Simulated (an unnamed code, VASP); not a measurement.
# CuF2 (CuF2 monolayer) in two plane-wave programs, part 2 of 3

Wanted: the spread between two codes on one cell, functional and k mesh. The cell is taken from a series of runs on this material, whose earlier steps may have relaxed, scaled, displaced or heated it; both programs get it as it stands.

VASP 6.6.1 and the unnamed code.

So far: Set-up; the unnamed code: single point, LDA, DFT+U, pair 1.

**3. VASP: single point, LDA, DFT+U, pair 1**

Level of this step: LDA, DFT+U (Cu d 7.5 eV), spin-polarised from a ferromagnetic start; plane waves and PAW (Cu, F) (VASP).

The same cell, functional (in two slightly different forms), mesh and smearing now go to VASP, with its own data sets.

Lines of VASP's logs that name or quote its potential files are left out.

The input, INCAR:

```
SYSTEM = CuF2
PREC = Accurate
ENCUT = 520
EDIFF = 1E-06
NELM = 200
ISMEAR = -1
SIGMA = 0.05
LREAL = .FALSE.
ALGO = Normal
GGA = PW92
NBANDS = 53
ISPIN = 2
MAGMOM = 0.79 0.79 0.79 0.08 0.08 0.08 0.08 0.08 0.08
LDAU = .TRUE.
LDAUTYPE = 2
LDAUL = 2 -1
LDAUU = 7.5 0
LDAUJ = 0 0
LDAUPRINT = 1
LASPH = .TRUE.
LMAXMIX = 4
LORBIT = 11
LWAVE = .FALSE.
LCHARG = .FALSE.
ISIF = 2
GGA_COMPAT = .FALSE.
KPAR = 2
```

The input, POSCAR:

```
CuF2
1.0
    3.7327980000      0.0000000000      0.0000000000
    0.0000000000     11.1983940000      0.0000000000
    0.0000000000      0.0000000000     15.0000000000
Cu F
3 6
Direct
    0.0000000000      0.0000000000      0.5000000000
    0.0000000000      0.3333333333      0.5000000000
    0.0000000000      0.6666666667      0.5000000000
    0.5000000000      0.0000000000      0.5000000000
    0.5000000000      0.3333333333      0.5000000000
    0.5000000000      0.6666666667      0.5000000000
    0.0000000000      0.1666666667      0.5000000000
    0.0000000000      0.5000000000      0.5000000000
    0.0000000000      0.8333333333      0.5000000000
```

The input, KPOINTS:

```
Automatic mesh
0
Gamma
9 3 1
0 0 0
```

PAW data sets: Cu and F (LDA family, release 64).

Started as:

```
$ mpirun -np 2 vasp_std
```

Numbers of over 12 decimals in the logs are rounded to 6 here.

What it wrote:

```text
[banner, memory and clock lines left out]
running    2 mpi-ranks, on    1 nodes
 distrk:  each k-point on    1 cores,    2 groups
 distr:  one band on    1 cores,    1 groups

 POSCAR found type information on POSCAR CuF
 POSCAR found :  2 types and       9 ions
|                                                                             |
|               ----> ADVICE to this user running VASP <----                  |
|                                                                             |
|     You enforced a specific xc type in the INCAR file but a different       |
|     [... a line on the potential file left out ...]
|     I HOPE YOU KNOW WHAT YOU ARE DOING!                                     |
|                                                                             |

 LDA part: xc-table for (Slater(with rela. corr.)+PW92), standard interpolation
 POSCAR, INCAR and KPOINTS ok, starting setup
 FFT: planning ... GRIDC
 FFT: planning ... GRID_SOFT
 FFT: planning ... GRID
 WAVECAR not read
 entering main loop
       N       E                     dE             d eps       ncg     rms          rms(c)
DAV:   1     0.831834164310E+03    0.83183E+03   -0.28431E+04  2120   0.115E+03
DAV:   2     0.134374948737E+03   -0.69746E+03   -0.63201E+03  2631   0.306E+02
DAV:   3    -0.293853721241E+02   -0.16376E+03   -0.16085E+03  2782   0.177E+02
DAV:   4    -0.379514409365E+02   -0.85661E+01   -0.85497E+01  2836   0.570E+01
DAV:   5    -0.380830688128E+02   -0.13163E+00   -0.13153E+00  2861   0.687E+00    0.165E+01
DAV:   6    -0.340054449732E+02    0.40776E+01   -0.36231E+01  3451   0.103E+02    0.620E+00
DAV:   7    -0.346400292963E+02   -0.63458E+00   -0.75704E+00  3125   0.191E+01    0.416E+00
DAV:   8    -0.346472629122E+02   -0.72336E-02   -0.45456E-01  3172   0.703E+00    0.237E+00
DAV:   9    -0.346297949616E+02    0.17468E-01   -0.22620E-01  3163   0.120E+01    0.948E-01
DAV:  10    -0.346557692289E+02   -0.25974E-01   -0.89616E-02  3188   0.283E+00    0.325E-01
DAV:  11    -0.346608254472E+02   -0.50562E-02   -0.11207E-02  2913   0.180E+00    0.194E-01
DAV:  12    -0.346623133977E+02   -0.14880E-02   -0.14654E-03  2959   0.634E-01    0.102E-01
DAV:  13    -0.346644490006E+02   -0.21356E-02   -0.10985E-03  2787   0.527E-01    0.582E-02
DAV:  14    -0.346654070228E+02   -0.95802E-03   -0.34635E-04  3006   0.201E-01    0.340E-02
[...]
DAV:  19    -0.346681846780E+02   -0.35127E-03   -0.31960E-05  2646   0.296E-02    0.833E-03
DAV:  20    -0.346683283943E+02   -0.14372E-03   -0.64682E-06  2222   0.212E-02    0.338E-03
DAV:  21    -0.346684120133E+02   -0.83619E-04   -0.38853E-06  2169   0.115E-02    0.304E-03
DAV:  22    -0.346684603117E+02   -0.48298E-04   -0.20098E-06  1764   0.856E-03    0.114E-03
DAV:  23    -0.346684710967E+02   -0.10785E-04   -0.38705E-07  1695   0.374E-03    0.744E-04
DAV:  24    -0.346684729455E+02   -0.18488E-05   -0.11192E-07  1692   0.352E-03    0.488E-04
DAV:  25    -0.346684753462E+02   -0.24007E-05   -0.10181E-07  1506   0.285E-03    0.341E-04
DAV:  26    -0.346684758724E+02   -0.52616E-06   -0.41451E-08  1682   0.165E-03
   1 F= -.34668476E+02 E0= -.34668476E+02  d E =-.596896E-09  mag=     3.0000
```

From OUTCAR (step 3):

```text
ion  position               nearest neighbor table
   1  0.000  0.000  0.500-   4 1.87   4 1.87   9 1.87   7 1.87
   2  0.000  0.333  0.500-   7 1.87   5 1.87   5 1.87   8 1.87
   3  0.000  0.667  0.500-   9 1.87   6 1.87   6 1.87   8 1.87
   4  0.500  0.000  0.500-   1 1.87   1 1.87
   5  0.500  0.333  0.500-   2 1.87   2 1.87
   6  0.500  0.667  0.500-   3 1.87   3 1.87
   7  0.000  0.167  0.500-   2 1.87   1 1.87
   8  0.000  0.500  0.500-   2 1.87   3 1.87
   9  0.000  0.833  0.500-   3 1.87   1 1.87

  LATTYP: Found a simple orthorhombic cell.
 ALAT       =     3.7327980000
 B/A-ratio  =     3.0000000000
 C/A-ratio  =     4.0184333575

 Subroutine GETGRP returns: Found  8 space group operations
 (whereof  8 operations were pure point group operations)

The static configuration has the point symmetry D_2h.

 Found     10 irreducible k-points:

   k-points           NKPTS =     10   k-points in BZ     NKDIM =     10   number of bands    NBANDS=     53

   dimension x,y,z NGX =    28 NGY =   84 NGZ =  112
   dimension x,y,z NGXF=    56 NGYF=  168 NGZF=  224

   ENCUT  =  520.0 eV  38.22 Ry    6.18 a.u.   6.94 20.82 27.89*2*pi/ulx,y,z

   NELECT =      75.0000    total number of electrons

 k-points in reciprocal lattice and weights: Automatic mesh
   0.00000000  0.00000000  0.00000000       0.037
   0.11111111  0.00000000  0.00000000       0.074
   0.22222222  0.00000000  0.00000000       0.074
   0.33333333  0.00000000  0.00000000       0.074
   0.44444444  0.00000000  0.00000000       0.074
   0.00000000  0.33333333  0.00000000       0.074
   0.11111111  0.33333333  0.00000000       0.148
   0.22222222  0.33333333  0.00000000       0.148
   0.33333333  0.33333333  0.00000000       0.148
   0.44444444  0.33333333  0.00000000       0.148

atom =   1  type =  1  l = 2

 onsite density matrix

spin component  1

  0.9922 -0.0000 -0.0000  0.0000  0.0000
 -0.0000  0.9840 -0.0000  0.0000 -0.0000
 -0.0000 -0.0000  0.9758  0.0000  0.0000
  0.0000  0.0000  0.0000  0.9840 -0.0000
  0.0000 -0.0000  0.0000 -0.0000  1.0468

spin component  2

  0.9916  0.0000  0.0000 -0.0000 -0.0000
  0.0000  0.9832  0.0000 -0.0000  0.0000
  0.0000  0.0000  0.9723 -0.0000 -0.0000
 -0.0000 -0.0000 -0.0000  0.9832 -0.0000
 -0.0000  0.0000 -0.0000 -0.0000  0.2068

 occupancies and eigenvectors

  o =  0.2068  v =  0.0000  0.0000  0.0000  0.0000  0.0000  0.0000 -0.0000  0.0000  0.0000  1.0000      0.0000  0.0000  0.0000  0.0000  0.0000  0.0000  0.0000  0.0000  0.0000  0.0000
  o =  0.9723  v =  0.0000  0.0000  0.0000  0.0000  0.0000  0.0000 -0.0000 -1.0000 -0.0000  0.0000      0.0000  0.0000  0.0000  0.0000  0.0000  0.0000  0.0000  0.0000  0.0000  0.0000
  o =  0.9758  v =  0.0000 -0.0000  1.0000 -0.0000 -0.0000  0.0000  0.0000  0.0000  0.0000  0.0000      0.0000  0.0000  0.0000  0.0000  0.0000  0.0000  0.0000  0.0000  0.0000  0.0000
  o =  0.9832  v =  0.0000  0.0000  0.0000  0.0000  0.0000  0.0000  0.0000  0.0000 -1.0000  0.0000      0.0000  0.0000  0.0000  0.0000  0.0000  0.0000  0.0000  0.0000  0.0000  0.0000
  o =  0.9832  v =  0.0000  0.0000  0.0000  0.0000  0.0000  0.0000 -1.0000  0.0000 -0.0000 -0.0000      0.0000  0.0000  0.0000  0.0000  0.0000  0.0000  0.0000  0.0000  0.0000  0.0000
  o =  0.9840  v =  0.0000 -1.0000 -0.0000  0.0000  0.0000  0.0000  0.0000  0.0000  0.0000  0.0000      0.0000  0.0000  0.0000  0.0000  0.0000  0.0000  0.0000  0.0000  0.0000  0.0000
  o =  0.9840  v =  0.0000 -0.0000 -0.0000 -1.0000  0.0000  0.0000  0.0000  0.0000  0.0000  0.0000      0.0000  0.0000  0.0000  0.0000  0.0000  0.0000  0.0000  0.0000  0.0000  0.0000
  o =  0.9916  v =  0.0000  0.0000  0.0000  0.0000  0.0000  1.0000  0.0000  0.0000  0.0000  0.0000      0.0000  0.0000  0.0000  0.0000  0.0000  0.0000  0.0000  0.0000  0.0000  0.0000
  o =  0.9922  v =  1.0000  0.0000  0.0000  0.0000  0.0000  0.0000  0.0000  0.0000  0.0000  0.0000      0.0000  0.0000  0.0000  0.0000  0.0000  0.0000  0.0000  0.0000  0.0000  0.0000
  o =  1.0468  v =  0.0000 -0.0000 -0.0000 -0.0000 -1.0000  0.0000  0.0000  0.0000  0.0000  0.0000      0.0000  0.0000  0.0000  0.0000  0.0000  0.0000  0.0000  0.0000  0.0000  0.0000

atom =   2  type =  1  l = 2

 onsite density matrix

spin component  1

  0.9922  0.0000  0.0000 -0.0000 -0.0000
  0.0000  0.9840 -0.0000 -0.0000  0.0000
  0.0000 -0.0000  0.9758 -0.0000  0.0000
 -0.0000 -0.0000 -0.0000  0.9840  0.0000
 -0.0000  0.0000  0.0000  0.0000  1.0468

spin component  2

  0.9916 -0.0000 -0.0000  0.0000 -0.0000
 -0.0000  0.9832  0.0000 -0.0000 -0.0000
 -0.0000  0.0000  0.9723  0.0000 -0.0000
  0.0000 -0.0000  0.0000  0.9832 -0.0000
 -0.0000 -0.0000 -0.0000 -0.0000  0.2068

 occupancies and eigenvectors

  o =  0.2068  v =  0.0000  0.0000  0.0000  0.0000  0.0000  0.0000 -0.0000 -0.0000 -0.0000 -1.0000      0.0000  0.0000  0.0000  0.0000  0.0000  0.0000  0.0000  0.0000  0.0000  0.0000
[...]
o =  0.9832  v =  0.0000  0.0000  0.0000  0.0000  0.0000  0.0000  1.0000 -0.0000  0.0000 -0.0000      0.0000  0.0000  0.0000  0.0000  0.0000  0.0000  0.0000  0.0000  0.0000  0.0000
  o =  0.9840  v =  0.0000  1.0000  0.0000  0.0000 -0.0000  0.0000  0.0000  0.0000  0.0000  0.0000      0.0000  0.0000  0.0000  0.0000  0.0000  0.0000  0.0000  0.0000  0.0000  0.0000
  o =  0.9840  v =  0.0000 -0.0000 -0.0000  1.0000  0.0000  0.0000  0.0000  0.0000  0.0000  0.0000      0.0000  0.0000  0.0000  0.0000  0.0000  0.0000  0.0000  0.0000  0.0000  0.0000
  o =  0.9916  v =  0.0000  0.0000  0.0000  0.0000  0.0000  1.0000  0.0000  0.0000  0.0000  0.0000      0.0000  0.0000  0.0000  0.0000  0.0000  0.0000  0.0000  0.0000  0.0000  0.0000
  o =  0.9922  v =  1.0000  0.0000  0.0000  0.0000  0.0000  0.0000  0.0000  0.0000  0.0000  0.0000      0.0000  0.0000  0.0000  0.0000  0.0000  0.0000  0.0000  0.0000  0.0000  0.0000
  o =  1.0468  v =  0.0000 -0.0000 -0.0000  0.0000 -1.0000  0.0000  0.0000  0.0000  0.0000  0.0000      0.0000  0.0000  0.0000  0.0000  0.0000  0.0000  0.0000  0.0000  0.0000  0.0000

 average (electrostatic) potential at core
       1 -76.9633       2 -76.9633       3 -76.9633       4 -83.0031       5 -83.0031
       6 -83.0031       7 -83.0031       8 -83.0031       9 -83.0031

 E-fermi :  -5.2874

 spin component 1
 k-point     1 :       0.0000    0.0000    0.0000
  band No.  band energies     occupation
    ...
     35      -7.5942      1.00000
     36      -7.4827      1.00000
     37      -7.4826      1.00000
     38      -7.4003      1.00000
     39      -7.4003      1.00000
     40      -1.4819      0.00000
     41       0.1581      0.00000
     42       0.1581      0.00000
     43       0.6116      0.00000
     44       1.3060      0.00000
    ...

 k-point     2 :       0.1111    0.0000    0.0000
  band No.  band energies     occupation
    ...
     35      -7.5888      1.00000
     36      -7.5470      1.00000
     37      -7.4701      1.00000
     38      -7.2812      1.00000
     39      -7.2812      1.00000
     40      -1.2637      0.00000
     41       0.3018      0.00000
     42       0.3018      0.00000
     43       0.7092      0.00000
     44       1.4437      0.00000
    ...

 k-point     3 :       0.2222    0.0000    0.0000
  band No.  band energies     occupation
    ...
     35      -7.5735      1.00000
     36      -7.5735      1.00000
     37      -7.4378      1.00000
     38      -7.0161      1.00000
     39      -7.0161      1.00000
     40      -0.6692      0.00000
     41       0.7274      0.00000
     42       0.7274      0.00000
     43       0.9929      0.00000
     44       1.6904      0.00000
    ...

 k-point     4 :       0.3333    0.0000    0.0000
  band No.  band energies     occupation
    ...
     35      -7.4003      1.00000
     36      -7.2408      1.00000
     37      -7.2408      1.00000
     38      -6.7548      1.00000
     39      -6.7548      1.00000
     40       0.1581      0.00000
     41       1.3976      0.00000
     42       1.3976      0.00000
     43       1.4255      0.00000
     44       1.9400      0.00000
    ...

 k-point     5 :       0.4444    0.0000    0.0000
  band No.  band energies     occupation
    ...
     35      -7.3754      1.00000
     36      -6.9346      1.00000
     37      -6.9346      1.00000
     38      -6.6159      1.00000
     39      -6.6159      1.00000
     40       0.9734      0.00000
     41       1.8683      0.00000
     42       2.1262      0.00000
     43       2.1262      0.00000
     44       2.1391      0.00000
    ...

 k-point     6 :       0.0000    0.3333    0.0000
  band No.  band energies     occupation
    ...
     35      -7.5470      1.00000
     36      -7.5402      1.00000
     37      -7.4701      1.00000
     38      -7.4378      1.00000
     39      -7.3754      1.00000
     40      -1.2637      0.00000
     41      -0.6692      0.00000
     42       0.7092      0.00000
     43       0.9734      0.00000
     44       0.9929      0.00000
    ...

  Total       -7.8930254     -7.8930478     -0.2587513     -0.0000000      0.0000000      0.0000000
  in kB      -20.1684532    -20.1685105     -0.6611678     -0.0000000      0.0000000      0.0000000
  external PRESSURE =     -13.6660438 kB  Pullay stress =       0.0000000 kB

  energy-cutoff  :      520.00
  volume of cell :      627.02
      direct lattice vectors                 reciprocal lattice vectors
     3.732798000  0.000000000  0.000000000     0.267895557  0.000000000  0.000000000
     0.000000000 11.198394000  0.000000000     0.000000000  0.089298519  0.000000000
     0.000000000  0.000000000 15.000000000     0.000000000  0.000000000  0.066666667

 POSITION                                       TOTAL-FORCE (eV/Angst)
 -----------------------------------------------------------------------------------
      0.00000      0.00000      7.50000        -0.000000      0.000000      0.000000
      0.00000      3.73280      7.50000         0.000000      0.000000      0.000000
      0.00000      7.46560      7.50000         0.000000      0.000000      0.000000
      1.86640      0.00000      7.50000         0.000000      0.000000      0.000000
      1.86640      3.73280      7.50000         0.000000      0.000000     -0.000000
      1.86640      7.46560      7.50000         0.000000     -0.000000      0.000000
      0.00000      1.86640      7.50000        -0.000000     -0.000000      0.000000
      0.00000      5.59920      7.50000        -0.000000      0.000000     -0.000000
      0.00000      9.33199      7.50000        -0.000000      0.000000     -0.000000
 -----------------------------------------------------------------------------------
    total drift:                               -0.000000      0.000000      0.000000

  FREE ENERGIE OF THE ION-ELECTRON SYSTEM (eV)
  ---------------------------------------------------
  free  energy   TOTEN  =       -34.6684758724 eV

  energy  without entropy=      -34.6684758718  energy(sigma->0) =      -34.66847587

 total charge
# of ion       s       p       d       tot
------------------------------------------
    1        0.324   0.370   9.099   9.792
    2        0.324   0.370   9.099   9.792
    3        0.324   0.370   9.099   9.792
    4        1.719   4.356   0.000   6.075
    5        1.719   4.356   0.000   6.075
    6        1.719   4.356   0.000   6.075
    7        1.719   4.356   0.000   6.075
    8        1.719   4.356   0.000   6.075
    9        1.719   4.356   0.000   6.075
--------------------------------------------------
tot         11.286  27.243  27.296  65.824

 magnetization (x)
# of ion       s       p       d       tot
------------------------------------------
    1        0.009   0.009   0.845   0.863
    2        0.009   0.009   0.845   0.863
    3        0.009   0.009   0.845   0.863
    4        0.005   0.064   0.000   0.069
    5        0.005   0.064   0.000   0.069
    6        0.005   0.064   0.000   0.069
    7        0.005   0.064   0.000   0.069
    8        0.005   0.064   0.000   0.069
    9        0.005   0.064   0.000   0.069
--------------------------------------------------
tot          0.058   0.413   2.535   3.006

[... 6 further parts left out ...]
```

The magnetic state follows from one typed start and may not be the lowest.

**4. Side by side**

Known differences besides the potentials themselves: VASP starts from the moments at which the unnamed code ended; U acts on the PAW sphere in VASP and on atomic orbitals in the unnamed code, so only states and trends compare; the data sets hold 99 valence electrons in the unnamed code (on its default PAW (the set named soft_2) files) and 75 in VASP; the cutoff is 420 eV in the unnamed code and 520 eV in VASP; VASP's log shows a relativistic correction to its local exchange, the unnamed code's none; site moments are counted in spheres of each program's own size. Total energies have different zeros and are not compared.

Compared:

| quantity | unnamed code | VASP | difference |
| --- | --- | --- | --- |
| total moment (μB) | 3.00 | 3.00 | 0.00 |
| moment on Cu1 (μB) | 0.79 | 0.86 | -0.07 |
| moment on Cu2 (μB) | 0.79 | 0.86 | -0.07 |
| moment on Cu3 (μB) | 0.79 | 0.86 | -0.07 |
| moment on F4 (μB) | 0.09 | 0.07 | +0.02 |
| moment on F5 (μB) | 0.09 | 0.07 | +0.02 |
| moment on F6 (μB) | 0.09 | 0.07 | +0.02 |
| moment on F7 (μB) | 0.09 | 0.07 | +0.02 |
| moment on F8 (μB) | 0.09 | 0.07 | +0.02 |

Where the cell holds vacuum, a pressure given here is an average over it and none of the material.

(Part 2 of 3 ends here.)

[Lines on the potential files, build, host, timing and source positions are cut from VASP's logs without a mark.]

[Logs are printed without paths, hosts, clocks, repeated set-up lines and the standing remarks that a program may print on its own settings, such as how far it seeks lower states.]

[Hosts, paths, dates, database ids (printed as entryN), source tags and the programs' standing remarks are cut or masked in the printed files.]

[VASP runs that did not converge can be left out without a line of their own.]
